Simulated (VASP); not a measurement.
# HgPd (P4/mmm) in VASP: a series of runs, part 2 of 3

VASP 6.6.1. The steps go on from the part before.

**4. Single point, r2SCAN (15.38 Å³/atom)**

This run uses another cell than the first one, of 15.38 Å³/atom.

Input file POSCAR:

```
HgPd
1.0
    2.9160983750      0.0000000000      0.0000000000
    0.0000000000      2.9160983750      0.0000000000
    0.0000000000      0.0000000000      3.6177061804
Hg Pd
1 1
Direct
    0.0000000000      0.0000000000      0.0000000000
    0.5000000000      0.5000000000      0.5000000000
```

Input file INCAR.step1:

```
PREC = Accurate
ENCUT = 520
ISMEAR = 0
SIGMA = 0.1
LREAL = False
LASPH = True
NELM = 60
NBANDS = 18
GGA = PE
ALGO = Normal
EDIFF = 1E-4
LWAVE = True
LCHARG = False
```

Input file INCAR.step2:

```
PREC = Accurate
ENCUT = 520
EDIFF = 1E-7
ISMEAR = 0
SIGMA = 0.1
LREAL = False
LASPH = True
NELM = 60
ALGO = Normal
ISIF = 2
LWAVE = False
LCHARG = False
METAGGA = R2SCAN
LMIXTAU = True
NBANDS = 18
ISTART = 1
```

Input file KPOINTS:

```
regular mesh
0
Gamma
  14 14 12
```

Potentials or basis: VASP PAW PBE potentials, release 64 (Hg, Pd).

Command:

```console
$ cat potpaw_PBE.64/Hg/POTCAR potpaw_PBE.64/Pd/POTCAR > POTCAR
$ cp INCAR.step1 INCAR
$ mpirun -np 1 vasp_std > vasp.out
$ cp INCAR.step2 INCAR
$ mpirun -np 1 vasp_std > vasp.out
```

OUTCAR:

```text
PREC = Accurate
   ENCUT = 520
   EDIFF = 1E-7
   ISMEAR = 0
   LREAL = False
   LASPH = True
   NELM = 60
   ISIF = 2
   METAGGA = R2SCAN
   ISTART = 1

 ion  position               nearest neighbor table
   1  0.000  0.000  0.000-   2 2.74   2 2.74   2 2.74   2 2.74   2 2.74   2 2.74   2 2.74   2 2.74

   2  0.500  0.500  0.500-   1 2.74   1 2.74   1 2.74   1 2.74   1 2.74   1 2.74   1 2.74   1 2.74

  LATTYP: Found a simple tetragonal cell.
 ALAT       =     2.9160983750
 C/A-ratio  =     1.2405981264

  Lattice vectors:

 A1 = (   2.9160983750,   0.0000000000,   0.0000000000)
 A2 = (   0.0000000000,   2.9160983750,   0.0000000000)
 A3 = (   0.0000000000,   0.0000000000,   3.6177061804)

Analysis of symmetry for initial positions (statically):
=====================================================================
 Subroutine PRICEL returns:
 Original cell was already a primitive cell.

 Routine SETGRP: Setting up the symmetry group for a
 simple tetragonal supercell.

 Subroutine GETGRP returns: Found 16 space group operations
 (whereof 16 operations were pure point group operations)
 out of a pool of 16 trial point group operations.

The static configuration has the point symmetry D_4h.

Analysis of symmetry for dynamics (positions and initial velocities):
=====================================================================
 Subroutine PRICEL returns:
 Original cell was already a primitive cell.

 Routine SETGRP: Setting up the symmetry group for a
 simple tetragonal supercell.

 Subroutine GETGRP returns: Found 16 space group operations
 (whereof 16 operations were pure point group operations)
 out of a pool of 16 trial point group operations.

The dynamic configuration has the point symmetry D_4h.

 Subroutine INISYM returns: Found 16 space group operations
 (whereof 16 operations are pure point group operations),
 and found     1 'primitive' translations

----------------------------------------------------------------------------------------

                                     Primitive cell

  volume of cell :      30.7636

  direct lattice vectors                    reciprocal lattice vectors
     2.916098375  0.000000000  0.000000000     0.342923959  0.000000000  0.000000000
     0.000000000  2.916098375  0.000000000     0.000000000  0.342923959  0.000000000
     0.000000000  0.000000000  3.617706180     0.000000000  0.000000000  0.276418247

  length of vectors
     2.916098375  2.916098375  3.617706180     0.342923959  0.342923959  0.276418247

  position of ions in fractional coordinates (direct lattice)
     0.000000000  0.000000000  0.000000000
     0.500000000  0.500000000  0.500000000

  ion indices of the primitive-cell ions
   primitive index   ion index
                 1           1
                 2           2

----------------------------------------------------------------------------------------

 KPOINTS: regular mesh

Automatic generation of k-mesh.
 Grid dimensions read from file:
 generate k-points for:   14   14   12

 Generating k-lattice:

  Cartesian coordinates                     Fractional coordinates (reciprocal lattice)
     0.024494569  0.000000000  0.000000000     0.071428571  0.000000000  0.000000000
     0.000000000  0.024494569  0.000000000     0.000000000  0.071428571  0.000000000
     0.000000000  0.000000000  0.023034854     0.000000000  0.000000000  0.083333333

  Length of vectors
     0.024494569  0.024494569  0.023034854

  Shift w.r.t. Gamma in fractional coordinates (k-lattice)
     0.000000000  0.000000000  0.000000000

 Subroutine IBZKPT returns following result:
 ===========================================

 Found    252 irreducible k-points:

 Following reciprocal coordinates:
            Coordinates               Weight
  0.000000  0.000000  0.000000      1.000000
  0.071429  0.000000  0.000000      4.000000
  0.142857  0.000000  0.000000      4.000000
  0.214286  0.000000  0.000000      4.000000
  0.285714  0.000000  0.000000      4.000000
  0.357143  0.000000  0.000000      4.000000
[... 16 lines left out ...]
  0.285714  0.214286  0.000000      8.000000
  0.357143  0.214286  0.000000      8.000000
 [... further k-points ...]
   k-points           NKPTS =    252   k-points in BZ     NKDIM =    252   number of bands    NBANDS=     18
   number of dos      NEDOS =    301   number of ions     NIONS =      2
   total plane-waves  NPLWV =  16128
   dimension x,y,z NGX =    24 NGY =   24 NGZ =   28
   dimension x,y,z NGXF=    48 NGYF=   48 NGZF=   56
   ions per type =               1   1
   NGX,Y,Z   is equivalent  to a cutoff of  13.68, 13.68, 12.87 a.u.
   NGXF,Y,Z  is equivalent  to a cutoff of  27.36, 27.36, 25.73 a.u.
 SYSTEM =  unknown system
   PREC   = accura    normal or accurate (medium, high low for compatibility)
   ISTART =      1    job   : 0-new  1-cont  2-samecut
   ICHARG =      0    charge: 1-file 2-atom 10-const
   ISPIN  =      1    spin polarized calculation?
   LNONCOLLINEAR =      F non collinear calculations
   LSORBIT =      F    spin-orbit coupling
   LASPH  =      T    aspherical Exc in radial PAW
   ENCUT  =  520.0 eV  38.22 Ry    6.18 a.u.   5.42  5.42  6.73*2*pi/ulx,y,z
   NELM   =     60;   NELMIN=  2; NELMDL=  0     # of ELM steps
   EDIFF  = 0.1E-06   stopping-criterion for ELM
   LREAL  =      F    real-space projection
   EDIFFG = 0.1E-05   stopping-criterion for IOM
   NSW    =      0    number of steps for IOM
   IBRION =     -1    ionic relax: 0-MD 1-quasi-New 2-CG
   NFREE  =      0    steps in history (QN), initial steepest desc. (CG)
   ISIF   =      2    stress and relaxation
   ISYM   =      2    0-nonsym 1-usesym 2-fastsym
   POTIM  = 0.5000    time-step for ionic-motion
   TEBEG  =    0.0;   TEEND  =   0.0 temperature during run
   PSTRESS=    0.0 pullay stress
   NELECT =      22.0000    total number of electrons
   NUPDOWN=      -1.0000    fix difference up-down
   EMIN   =  10.00;   EMAX   =-10.00  energy-range for DOS
   EFERMI =   0.00;   METHOD = LEGACY
   ISMEAR =     0;   SIGMA  =   0.10  broadening in eV -4-tet -1-fermi 0-gaus
   EFERMI_NEDOS =   21; number of points for ismear=-14 and -15
   IALGO  =     38    algorithm
   IMIX   =      4    mixing-type and parameters
     AMIX     =   0.40;   BMIX     =  1.00
     AMIX_MAG =   1.60;   BMIX_MAG =  1.00
  volume/ion in A,a.u.               =      15.38       103.80
  Fermi-wavevector in a.u.,A,eV,Ry     =   1.463985  2.766530 29.160700  2.143251
  Thomas-Fermi vector in A             =   2.580015
   LORBIT       =      0    0 simple, 1 ext, 2 COOP (PROOUT), +10 PAW based schemes
   METAGGA = R2SCAN    functional components
   LHFCALC =     F    Hartree Fock is set to
   AEXX    =    0.0000 exact exchange contribution
   IVDW    =     0    specifies the selected vdW correction
   LEPSILON=     F    determine dielectric tensor
   LRPA    =     F    only Hartree local field effects (RPA)
 non-spin polarized calculation
 Gauss-broadening in eV      SIGMA  =   0.10
  energy-cutoff  :      520.00
  volume of cell :       30.76
 maximum number of plane-waves:       846
 NGX is ok and might be reduce to    24
   NGX = 11   NGY = 11   NGZ = 13

 number of electron      22.0000005 magnetization

 Free energy of the ion-electron system (eV)
  ---------------------------------------------------
  ext. energy  EPLUGINS =         0.00000000
  ---------------------------------------------------
  free energy    TOTEN  =       -72.37738985 eV

  energy without entropy =      -72.37558865  energy(sigma->0) =      -72.37648925

 E-fermi :   8.2666     XC(G=0): -14.1140

 val. band max:        8.2556460286   @ k =   0.1429   0.1429   0.3333
 cond. band min:       8.3066100647   @ k =   0.5000   0.4286   0.0000
 fundamental gap:      0.0509640362
 Fermi energy:         8.2665507166

 k-point     1 :       0.0000    0.0000    0.0000
  band No.  band energies     occupation
      1      -2.7761      2.00000
      2      -1.5858      2.00000
      3      -1.2098      2.00000
      4       0.4146      2.00000
      5       0.4146      2.00000
      6       1.0643      2.00000
[... 10 lines left out ...]
     17      25.1802      0.00000
     18      26.5581      0.00000
[... 463 lines left out ...]
 k-point    24 :       0.3571    0.2143    0.0000
  band No.  band energies     occupation
      1      -0.7113      2.00000
      2      -0.4669      2.00000
      3      -0.4417      2.00000
      4      -0.0720      2.00000
      5       0.0516      2.00000
      6       1.8572      2.00000
[... 10 lines left out ...]
     17      22.7351      0.00000
     18      23.5483      0.00000

 [... further k-points ...]

------------------------ aborting loop because EDIFF is reached ----------------------------------------

  FORCE on cell =-STRESS in cart. coord.  units (eV):
  Direction    XX          YY          ZZ          XY          YZ          ZX
  --------------------------------------------------------------------------------------
  -------------------------------------------------------------------------------------
  Total        5.1099085      5.1099085      5.1787261      0.0000000      0.0000000      0.0000000
  in kB      266.1252434    266.1252434    269.7092819      0.0000000      0.0000000      0.0000000
  external PRESSURE =     267.3199229 kB  Pullay stress =       0.0000000 kB

 VOLUME and BASIS-vectors are now :
 -----------------------------------------------------------------------------
  energy-cutoff  :      520.00
  volume of cell :       30.76
      direct lattice vectors                 reciprocal lattice vectors
     2.916098375  0.000000000  0.000000000     0.342923959  0.000000000  0.000000000
     0.000000000  2.916098375  0.000000000     0.000000000  0.342923959  0.000000000
     0.000000000  0.000000000  3.617706180     0.000000000  0.000000000  0.276418247

 POSITION                                       TOTAL-FORCE (eV/Angst)
 -----------------------------------------------------------------------------------
      0.00000      0.00000      0.00000         0.000000      0.000000      0.000000
      1.45805      1.45805      1.80885         0.000000      0.000000      0.000000
 -----------------------------------------------------------------------------------
    total drift:                                0.000000      0.000000     -0.000000

  FREE ENERGIE OF THE ION-ELECTRON SYSTEM (eV)
  ---------------------------------------------------
  free  energy   TOTEN  =       -72.3773898470 eV

  energy  without entropy=      -72.3755886515  energy(sigma->0) =      -72.37648925
```

OSZICAR.step1:

```text
N       E                     dE             d eps       ncg     rms          rms(c)
DAV:   1     0.154198068595E+03    0.15420E+03   -0.12039E+04  9304   0.124E+03
DAV:   2    -0.264451916825E+01   -0.15684E+03   -0.14908E+03  9388   0.305E+02
DAV:   3    -0.562319645074E+01   -0.29787E+01   -0.29690E+01 10494   0.476E+01
DAV:   4    -0.563631879199E+01   -0.13122E-01   -0.13121E-01 10102   0.284E+00
DAV:   5    -0.563648742489E+01   -0.16863E-03   -0.16863E-03 10030   0.365E-01    0.132E+01
DAV:   6    -0.533198911539E+01    0.30450E+00   -0.62765E-01  9834   0.137E+01    0.976E+00
DAV:   7    -0.529259497491E+01    0.39394E-01   -0.23976E-01  9476   0.466E+00    0.334E+00
DAV:   8    -0.527957295926E+01    0.13022E-01   -0.40815E-02  9560   0.265E+00    0.106E+00
DAV:   9    -0.527878899415E+01    0.78397E-03   -0.56665E-03  9640   0.111E+00    0.163E-01
DAV:  10    -0.527875547799E+01    0.33516E-04   -0.17364E-04  7588   0.111E-01
   1 F= -.52787555E+01 E0= -.52778823E+01  d E =-.174633E-02
```

It took 2.7 min on 1 thread of Intel Xeon 6975P-C (Granite Rapids), shared host; peak memory 0.27 GiB.

What came out:

```
Free energy            : -72.3774 eV
Pressure               : 26.7 GPa
Band gap on the k mesh : zero (bands 11 and 12 overlap by 4.57 eV)
```

Caveat: the cell stands under pressure; the PAW data sets were made with another functional, which shifts forces and pressure a little; spin-orbit coupling is left out, which moves the levels of the heavy elements.

**5. Single point, r2SCAN (15.91 Å³/atom)**

This run uses another cell than the first one, of 15.91 Å³/atom.

Input file POSCAR:

```
HgPd
1.0
    2.9488662680      0.0000000000      0.0000000000
    0.0000000000      2.9488662680      0.0000000000
    0.0000000000      0.0000000000      3.6583579670
Hg Pd
1 1
Direct
    0.0000000000      0.0000000000      0.0000000000
    0.5000000000      0.5000000000      0.5000000000
```

Input file INCAR.step1:

```
SYSTEM = HgPd
PREC = Accurate
ENCUT = 520
ISMEAR = 0
SIGMA = 0.1
LREAL = .False.
LASPH = .True.
NELM = 100
NBANDS = 18
GGA = PE
ALGO = Normal
EDIFF = 1E-4
LWAVE = .True.
LCHARG = .False.
```

Input file INCAR.step2:

```
SYSTEM = HgPd
PREC = Accurate
ENCUT = 520
EDIFF = 1E-6
ISMEAR = 0
SIGMA = 0.1
LREAL = .False.
LASPH = .True.
NELM = 100
ALGO = Normal
ISIF = 2
LWAVE = .False.
LCHARG = .False.
METAGGA = R2SCAN
LMIXTAU = .True.
NBANDS = 18
ISTART = 1
```

Input file KPOINTS:

```
regular mesh
0
Gamma
  14 14 12
  0 0 0
```

Potentials or basis: VASP PAW PBE potentials, release 64 (Hg, Pd).

Command:

```console
$ cat potpaw_PBE.64/Hg/POTCAR potpaw_PBE.64/Pd/POTCAR > POTCAR
$ cp INCAR.step1 INCAR
$ mpirun -np 1 vasp_std > vasp.out
$ cp INCAR.step2 INCAR
$ mpirun -np 1 vasp_std > vasp.out
```

OUTCAR:

```text
SYSTEM = HgPd
   PREC = Accurate
   ENCUT = 520
   EDIFF = 1E-6
   ISMEAR = 0
   LREAL = .False.
   LASPH = .True.
   NELM = 100
   ISIF = 2
   METAGGA = R2SCAN
   ISTART = 1

 ion  position               nearest neighbor table
   1  0.000  0.000  0.000-   2 2.77   2 2.77   2 2.77   2 2.77   2 2.77   2 2.77   2 2.77   2 2.77

   2  0.500  0.500  0.500-   1 2.77   1 2.77   1 2.77   1 2.77   1 2.77   1 2.77   1 2.77   1 2.77

  LATTYP: Found a simple tetragonal cell.
 ALAT       =     2.9488662680
 C/A-ratio  =     1.2405981264

  Lattice vectors:

 A1 = (   2.9488662680,   0.0000000000,   0.0000000000)
 A2 = (   0.0000000000,   2.9488662680,   0.0000000000)
 A3 = (   0.0000000000,   0.0000000000,   3.6583579670)

Analysis of symmetry for initial positions (statically):
=====================================================================
 Subroutine PRICEL returns:
 Original cell was already a primitive cell.

 Routine SETGRP: Setting up the symmetry group for a
 simple tetragonal supercell.

 Subroutine GETGRP returns: Found 16 space group operations
 (whereof 16 operations were pure point group operations)
 out of a pool of 16 trial point group operations.

The static configuration has the point symmetry D_4h.

Analysis of symmetry for dynamics (positions and initial velocities):
=====================================================================
 Subroutine PRICEL returns:
 Original cell was already a primitive cell.

 Routine SETGRP: Setting up the symmetry group for a
 simple tetragonal supercell.

 Subroutine GETGRP returns: Found 16 space group operations
 (whereof 16 operations were pure point group operations)
 out of a pool of 16 trial point group operations.

The dynamic configuration has the point symmetry D_4h.

 Subroutine INISYM returns: Found 16 space group operations
 (whereof 16 operations are pure point group operations),
 and found     1 'primitive' translations

----------------------------------------------------------------------------------------

[... 113 lines left out ...]
  volume/ion in A,a.u.               =      15.91       107.34
  Fermi-wavevector in a.u.,A,eV,Ry     =   1.447717  2.735788 28.516231  2.095884
  Thomas-Fermi vector in A             =   2.565640
   LORBIT       =      0    0 simple, 1 ext, 2 COOP (PROOUT), +10 PAW based schemes
   METAGGA = R2SCAN    functional components
   LHFCALC =     F    Hartree Fock is set to
   AEXX    =    0.0000 exact exchange contribution
   IVDW    =     0    specifies the selected vdW correction
   LEPSILON=     F    determine dielectric tensor
   LRPA    =     F    only Hartree local field effects (RPA)
 non-spin polarized calculation
 Gauss-broadening in eV      SIGMA  =   0.10
  energy-cutoff  :      520.00
  volume of cell :       31.81
 maximum number of plane-waves:       878
 NGX is ok and might be reduce to    24
   NGX = 11   NGY = 11   NGZ = 13

 number of electron      22.0000003 magnetization

 Free energy of the ion-electron system (eV)
  ---------------------------------------------------
  ext. energy  EPLUGINS =         0.00000000
  ---------------------------------------------------
  free energy    TOTEN  =       -72.52457748 eV

  energy without entropy =      -72.52252052  energy(sigma->0) =      -72.52354900

 E-fermi :   7.7915     XC(G=0): -13.8718

 val. band max:        7.7711520468   @ k =   0.4286   0.0714   0.4167
 cond. band min:       7.8526244639   @ k =   0.5000   0.0714   0.2500
 fundamental gap:      0.0814724171
 Fermi energy:         7.7915201340

 k-point     1 :       0.0000    0.0000    0.0000
  band No.  band energies     occupation
      1      -2.9109      2.00000
      2      -1.8006      2.00000
      3      -1.4226      2.00000
      4       0.0781      2.00000
      5       0.0781      2.00000
      6       0.6717      2.00000
[... 481 lines left out ...]
      5      -0.2593      2.00000
      6       1.5311      2.00000
[... 10 lines left out ...]
     17      22.0079      0.00000
     18      22.7125      0.00000

 [... further k-points ...]

------------------------ aborting loop because EDIFF is reached ----------------------------------------

  FORCE on cell =-STRESS in cart. coord.  units (eV):
  Direction    XX          YY          ZZ          XY          YZ          ZX
  --------------------------------------------------------------------------------------
  -------------------------------------------------------------------------------------
  Total        3.6274711      3.6274711      3.6908516      0.0000000      0.0000000      0.0000000
  in kB      182.6914379    182.6914379    185.8834864      0.0000000      0.0000000      0.0000000
  external PRESSURE =     183.7554541 kB  Pullay stress =       0.0000000 kB

 VOLUME and BASIS-vectors are now :
 -----------------------------------------------------------------------------
  energy-cutoff  :      520.00
  volume of cell :       31.81
      direct lattice vectors                 reciprocal lattice vectors
     2.948866268  0.000000000  0.000000000     0.339113378  0.000000000  0.000000000
     0.000000000  2.948866268  0.000000000     0.000000000  0.339113378  0.000000000
     0.000000000  0.000000000  3.658357967     0.000000000  0.000000000  0.273346679

 POSITION                                       TOTAL-FORCE (eV/Angst)
 -----------------------------------------------------------------------------------
      0.00000      0.00000      0.00000         0.000000      0.000000      0.000000
      1.47443      1.47443      1.82918         0.000000      0.000000      0.000000
 -----------------------------------------------------------------------------------
    total drift:                                0.000000      0.000000     -0.000000

  FREE ENERGIE OF THE ION-ELECTRON SYSTEM (eV)
  ---------------------------------------------------
  free  energy   TOTEN  =       -72.5245774760 eV

  energy  without entropy=      -72.5225205179  energy(sigma->0) =      -72.52354900
```

Wall time 2.1 min (1 thread of Intel Xeon 6975P-C (Granite Rapids), shared host); peak memory 0.27 GiB.

Results:

- Free energy: -72.5246 eV
- Pressure: 18.4 GPa
- Band gap on the k mesh: zero (bands 11 and 12 overlap by 4.41 eV)

Levels at points of the mesh, in eV from the Fermi level:
```
           k point  band 8  band 9  band 10  band 11  band 12  band 13  band 14  band 15
(0.00, 0.00, 0.00)   -3.16   -1.74    -1.74    -1.61     2.58     9.02     9.02     9.25
(0.50, 0.00, 0.00)   -4.02   -3.82    -2.84    -2.28     0.29    10.67    10.94    11.94
(0.50, 0.50, 0.00)   -1.90   -1.90    -0.94    -0.11    -0.11     3.77     7.31    10.95
(0.00, 0.00, 0.50)   -4.41   -2.74    -2.74    -2.27    -1.80    14.05    14.05    15.48
(0.50, 0.00, 0.50)   -1.98   -1.76    -1.73    -1.60    -1.01     2.28     5.11    14.60
(0.50, 0.50, 0.50)   -4.67   -2.03    -0.94     2.01     5.87     5.87     7.03     7.03
```

Caveat: the cell stands under pressure; the PAW data sets were made with another functional, which shifts forces and pressure a little; spin-orbit coupling is left out, which moves the levels of the heavy elements.

(Continued in part 3 of 3.)

The gap in the log of VASP goes by the Fermi energy; the results here count the filled bands.